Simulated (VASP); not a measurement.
# KMgF3 (Pm-3m) in VASP: dielectric tensor with PBEsol

Aim: the dielectric tensor of KMgF3 with PBEsol.

Everything below comes from runs of VASP 6.6.1. Logs are shortened: lines on timing, memory, paths and dates and some standing lists are left out, and cuts for length are marked.

## (1) The cell of the first run

The structure is cubic, space group Pm-3m (No. 221). Conventional cell: a = 3.991 Å, b = 3.991 Å, c = 3.991 Å, α = 90.00°, β = 90.00°, γ = 90.00°. K (site symmetry m-3m) has 12 F at 2.82 Å and 8 Mg at 3.46 Å within 3.7 Å. Within 2.6 Å of Mg (site symmetry m-3m) lie 6 F at 2.00 Å. F (site symmetry 4/mmm) has 2 Mg at 2.00 Å within 2.6 Å.

## (2) Dielectric tensor, PBEsol

Input file INCAR:

```
ALGO     = Normal         # electronic algorithm
EDIFF    = 1E-8           # SCF threshold, eV
ENCUT    = 520            # plane-wave cutoff, eV
GGA      = PS             # functional
ISIF     = 2              # what is computed and relaxed
ISMEAR   = 0              # smearing method
LASPH    = True           # aspherical terms in the spheres
LCHARG   = False          # write CHGCAR
LEPSILON = True           # dielectric tensor by DFPT
LREAL    = False          # projectors in reciprocal space
LWAVE    = False          # write WAVECAR
NELM     = 80             # most SCF steps
PREC     = Accurate       # precision mode
SIGMA    = 0.01           # smearing width, eV
```

Input file KPOINTS:

```
k-points
0
Gamma
  6 6 6
```

Input file POSCAR:

```
KMgF3
1.0
    3.9908822752      0.0000000000      0.0000000000
    0.0000000000      3.9908822752      0.0000000000
    0.0000000000      0.0000000000      3.9908822752
K Mg F
1 1 3
Direct
    0.5000000000      0.5000000000      0.5000000000
    0.0000000000      0.0000000000      0.0000000000
    0.5000000000      0.0000000000      0.0000000000
    0.0000000000      0.5000000000      0.0000000000
    0.0000000000      0.0000000000      0.5000000000
```

Potentials or basis: VASP PAW PBE potentials, release 64 (K_sv, Mg, F).

Started as:

```console
$ cat potpaw_PBE.64/K_sv/POTCAR potpaw_PBE.64/Mg/POTCAR potpaw_PBE.64/F/POTCAR > POTCAR
$ mpirun -np 1 vasp_std > vasp.out
```

OUTCAR:

```text
EDIFF = 1E-8
   ENCUT = 520
   GGA = PS
   ISIF = 2
   ISMEAR = 0
   LASPH = True
   LEPSILON = True
   LREAL = False
   NELM = 80
   PREC = Accurate

 ion  position               nearest neighbor table
   1  0.500  0.500  0.500-   3 2.82   4 2.82   5 2.82   3 2.82   4 2.82   3 2.82   5 2.82   3 2.82
                             4 2.82   5 2.82   4 2.82   5 2.82   2 3.46   2 3.46   2 3.46   2 3.46
   2  0.000  0.000  0.000-   3 2.00   4 2.00   5 2.00   5 2.00   4 2.00   3 2.00   1 3.46   1 3.46
                             1 3.46   1 3.46   1 3.46   1 3.46   1 3.46   1 3.46
   3  0.500  0.000  0.000-   2 2.00   2 2.00   1 2.82   1 2.82   1 2.82   1 2.82
   4  0.000  0.500  0.000-   2 2.00   2 2.00   1 2.82   1 2.82   1 2.82   1 2.82
   5  0.000  0.000  0.500-   2 2.00   2 2.00   1 2.82   1 2.82   1 2.82   1 2.82

  LATTYP: Found a simple cubic cell.
 ALAT       =     3.9908822752

  Lattice vectors:

 A1 = (   3.9908822752,   0.0000000000,   0.0000000000)
 A2 = (   0.0000000000,   3.9908822752,   0.0000000000)
 A3 = (   0.0000000000,   0.0000000000,   3.9908822752)

Analysis of symmetry for initial positions (statically):
=====================================================================
 Subroutine PRICEL returns:
 Original cell was already a primitive cell.

 Routine SETGRP: Setting up the symmetry group for a
 simple cubic supercell.

 Subroutine GETGRP returns: Found 48 space group operations
 (whereof 48 operations were pure point group operations)
 out of a pool of 48 trial point group operations.

The static configuration has the point symmetry O_h .

Analysis of symmetry for dynamics (positions and initial velocities):
=====================================================================
 Subroutine PRICEL returns:
 Original cell was already a primitive cell.

 Routine SETGRP: Setting up the symmetry group for a
 simple cubic supercell.

 Subroutine GETGRP returns: Found 48 space group operations
 (whereof 48 operations were pure point group operations)
 out of a pool of 48 trial point group operations.

The dynamic configuration has the point symmetry O_h .

 Subroutine INISYM returns: Found 48 space group operations
 (whereof 48 operations are pure point group operations),
 and found     1 'primitive' translations

----------------------------------------------------------------------------------------

                                     Primitive cell

  volume of cell :      63.5633

  direct lattice vectors                    reciprocal lattice vectors
     3.990882275  0.000000000  0.000000000     0.250571160  0.000000000  0.000000000
     0.000000000  3.990882275  0.000000000     0.000000000  0.250571160  0.000000000
     0.000000000  0.000000000  3.990882275     0.000000000  0.000000000  0.250571160

  length of vectors
     3.990882275  3.990882275  3.990882275     0.250571160  0.250571160  0.250571160

  position of ions in fractional coordinates (direct lattice)
     0.500000000  0.500000000  0.500000000
     0.000000000  0.000000000  0.000000000
     0.500000000  0.000000000  0.000000000
     0.000000000  0.500000000  0.000000000
     0.000000000  0.000000000  0.500000000

  ion indices of the primitive-cell ions
   primitive index   ion index
                 1           1
                 2           2
                 3           3
                 4           4
                 5           5

----------------------------------------------------------------------------------------

 KPOINTS: k-points

Automatic generation of k-mesh.
 Grid dimensions read from file:
 generate k-points for:    6    6    6

 Generating k-lattice:

  Cartesian coordinates                     Fractional coordinates (reciprocal lattice)
     0.041761860  0.000000000  0.000000000     0.166666667  0.000000000  0.000000000
     0.000000000  0.041761860  0.000000000     0.000000000  0.166666667  0.000000000
     0.000000000  0.000000000  0.041761860     0.000000000  0.000000000  0.166666667

  Length of vectors
     0.041761860  0.041761860  0.041761860

  Shift w.r.t. Gamma in fractional coordinates (k-lattice)
     0.000000000  0.000000000  0.000000000

 Subroutine IBZKPT returns following result:
 ===========================================

 Found     20 irreducible k-points:

 Following reciprocal coordinates:
            Coordinates               Weight
  0.000000  0.000000  0.000000      1.000000
  0.166667  0.000000  0.000000      6.000000
  0.333333  0.000000  0.000000      6.000000
[... 46 lines left out ...]
   NELECT =      32.0000    total number of electrons
   NUPDOWN=      -1.0000    fix difference up-down
   EMIN   =  10.00;   EMAX   =-10.00  energy-range for DOS
   EFERMI =   0.00;   METHOD = LEGACY
   ISMEAR =     0;   SIGMA  =   0.01  broadening in eV -4-tet -1-fermi 0-gaus
   EFERMI_NEDOS =   21; number of points for ismear=-14 and -15
   IALGO  =     38    algorithm
   IMIX   =      4    mixing-type and parameters
     AMIX     =   0.40;   BMIX     =  1.00
     AMIX_MAG =   1.60;   BMIX_MAG =  1.00
  volume/ion in A,a.u.               =      12.71        85.79
  Fermi-wavevector in a.u.,A,eV,Ry     =   1.302335  2.461056 23.076506  1.696075
  Thomas-Fermi vector in A             =   2.433409
   LORBIT       =      0    0 simple, 1 ext, 2 COOP (PROOUT), +10 PAW based schemes
   GGA     = PS    functional components
   LHFCALC =     F    Hartree Fock is set to
   AEXX    =    0.0000 exact exchange contribution
   IVDW    =     0    specifies the selected vdW correction
   LEPSILON=     T    determine dielectric tensor
   LRPA    =     F    only Hartree local field effects (RPA)
 non-spin polarized calculation
 Gauss-broadening in eV      SIGMA  =   0.01
  energy-cutoff  :      520.00
  volume of cell :       63.56
 maximum number of plane-waves:      1743
 NGX is ok and might be reduce to    30
   NGX = 15   NGY = 15   NGZ = 15

--------------------------------------- Ionic step        1  -------------------------------------------

 number of electron      31.9999958 magnetization

 E-fermi :  -1.6461     XC(G=0):  -9.9253

 val. band max:       -1.7253702055   @ k =   0.5000   0.5000   0.5000
 cond. band min:       5.3699334852   @ k =   0.0000   0.0000   0.0000
 fundamental gap:      7.0953036907
 Fermi energy:        -1.6461474435

 k-point     1 :       0.0000    0.0000    0.0000
  band No.  band energies     occupation
      1     -27.2093      2.00000
      2     -21.7267      2.00000
      3     -21.0624      2.00000
      4     -21.0624      2.00000
      5     -10.7734      2.00000
      6     -10.7734      2.00000
[... 449 lines left out ...]
     19       8.5664      0.00000
     20      12.0432      0.00000

  FORCE on cell =-STRESS in cart. coord.  units (eV):
  Direction    XX          YY          ZZ          XY          YZ          ZX
  --------------------------------------------------------------------------------------
  -------------------------------------------------------------------------------------
  Total       -0.1381337     -0.1381337     -0.1381337      0.0000000     -0.0000000      0.0000000
  in kB       -3.4817976     -3.4817976     -3.4817976      0.0000000     -0.0000000      0.0000000
  external PRESSURE =      -3.4817976 kB  Pullay stress =       0.0000000 kB

 VOLUME and BASIS-vectors are now :
 -----------------------------------------------------------------------------
  energy-cutoff  :      520.00
  volume of cell :       63.56
      direct lattice vectors                 reciprocal lattice vectors
     3.990882275  0.000000000  0.000000000     0.250571160  0.000000000  0.000000000
     0.000000000  3.990882275  0.000000000     0.000000000  0.250571160  0.000000000
     0.000000000  0.000000000  3.990882275     0.000000000  0.000000000  0.250571160

 POSITION                                       TOTAL-FORCE (eV/Angst)
 -----------------------------------------------------------------------------------
      1.99544      1.99544      1.99544         0.000000      0.000000      0.000000
      0.00000      0.00000      0.00000         0.000000      0.000000      0.000000
      1.99544      0.00000      0.00000         0.000000      0.000000      0.000000
      0.00000      1.99544      0.00000         0.000000      0.000000      0.000000
      0.00000      0.00000      1.99544         0.000000      0.000000      0.000000
 -----------------------------------------------------------------------------------
    total drift:                                0.000000     -0.000000      0.000000

  FREE ENERGIE OF THE ION-ELECTRON SYSTEM (eV)
  ---------------------------------------------------
  free  energy   TOTEN  =       -25.2631366626 eV

  energy  without entropy=      -25.2631366626  energy(sigma->0) =      -25.26313666

 HEAD OF MICROSCOPIC STATIC DIELECTRIC TENSOR (INDEPENDENT PARTICLE, excluding Hartree and local field effects)
 ------------------------------------------------------
           2.174015    -0.000000    -0.000000
           0.000000     2.174015     0.000000
          -0.000000    -0.000000     2.174015
 ------------------------------------------------------

 Free energy of the ion-electron system (eV)
  ---------------------------------------------------
  ---------------------------------------------------
  free energy    TOTEN  =        -0.20998239 eV

  energy without entropy =       -0.20998239

------------------------ aborting loop because EDIFF is reached ----------------------------------------

--------------------------------------- Ionic step        2  -------------------------------------------

------------------------ aborting loop because EDIFF is reached ----------------------------------------

--------------------------------------- Ionic step        3  -------------------------------------------

 Free energy of the ion-electron system (eV)
  ---------------------------------------------------
  ---------------------------------------------------
  free energy    TOTEN  =        -0.20998235 eV

  energy without entropy =       -0.20998235

------------------------ aborting loop because EDIFF is reached ----------------------------------------

 PIEZOELECTRIC TENSOR FIELD DIRECTION 3  (e Angst)
 -----------------------------------------------------------------------------
     0.00043  0.00000  0.00000           (  0.00000  0.00000  0.00000)
     0.00000  0.00043 -0.00000           (  0.00000  0.00000  0.00000)
    -0.00000  0.00000 -0.00125           (  0.00000  0.00000 -0.00003)

 PIEZOELECTRIC TENSOR FIELD DIRECTION 3  (C/m^2)
 -----------------------------------------------------------------------------
     0.00011  0.00000  0.00000
     0.00000  0.00011 -0.00000
    -0.00000  0.00000 -0.00031

 MACROSCOPIC STATIC DIELECTRIC TENSOR (including local field effects in DFT)
 ------------------------------------------------------
           2.094949     0.000000     0.000000
           0.000000     2.094949     0.000000
          -0.000000    -0.000000     2.094949
 ------------------------------------------------------

 PIEZOELECTRIC TENSOR (including local field effects)  for field in x, y, z        (e  Angst)
          XX          YY          ZZ          XY          YZ          ZX
  --------------------------------------------------------------------------------
  x     0.00000     0.00000     0.00000     0.00000     0.00000     0.00000
  y     0.00000     0.00000     0.00000     0.00000     0.00000     0.00000
  z     0.00000     0.00000     0.00000     0.00000     0.00000     0.00000

 PIEZOELECTRIC TENSOR (including local field effects)  for field in x, y, z        (C/m^2)
          XX          YY          ZZ          XY          YZ          ZX
  --------------------------------------------------------------------------------
  x     0.00000     0.00000     0.00000     0.00000     0.00000     0.00000
  y     0.00000     0.00000     0.00000     0.00000     0.00000     0.00000
  z     0.00000     0.00000     0.00000     0.00000     0.00000     0.00000

 BORN EFFECTIVE CHARGES (including local field effects) (in |e|, cummulative output)
 ---------------------------------------------------------------------------------
 ion    1
    1     1.18538     0.00000     0.00000
    2     0.00000     1.18538    -0.00000
    3    -0.00000     0.00000     1.18538
 ion    2
    1     1.99424     0.00000     0.00000
    2    -0.00000     1.99424     0.00000
    3     0.00000    -0.00000     1.99424
 ion    3
    1    -1.25234    -0.00000    -0.00000
    2     0.00000    -0.96364    -0.00000
    3     0.00000    -0.00000    -0.96364
 ion    4
    1    -0.96364     0.00000     0.00000
    2    -0.00000    -1.25234     0.00000
    3     0.00000     0.00000    -0.96364
 ion    5
    1    -0.96364     0.00000     0.00000
    2     0.00000    -0.96364     0.00000
    3    -0.00000     0.00000    -1.25234
```

Run time: 5.3 min. Hardware: 1 thread of Intel Xeon Platinum 8488C (Sapphire Rapids), shared host; peak memory 0.28 GiB.

Results:

```
Band gap on the k mesh                  : 7.10 eV, indirect (least direct gap 7.42 eV)
Electronic dielectric tensor (diagonal) : 2.09
Born charges (mean of the diagonal)     : K +1.19; Mg +1.99; F -1.06 e
```

Electronic dielectric tensor:
```
2.09 0.00 0.00
0.00 2.09 0.00
0.00 0.00 2.09
```

Born effective charge tensors (e):
atom 1, K
```
1.19 0.00 0.00
0.00 1.19 0.00
0.00 0.00 1.19
```
atom 2, Mg
```
1.99 0.00 0.00
0.00 1.99 0.00
0.00 0.00 1.99
```
atom 3, F
```
-1.25  0.00  0.00
 0.00 -0.96  0.00
 0.00  0.00 -0.96
```
atom 4, F
```
-0.96  0.00  0.00
 0.00 -1.25  0.00
 0.00  0.00 -0.96
```
atom 5, F
```
-0.96  0.00  0.00
 0.00 -0.96  0.00
 0.00  0.00 -1.25
```

Caveat: the PAW data sets were made with another functional, which shifts forces and pressure a little. A k mesh can miss the band edges.
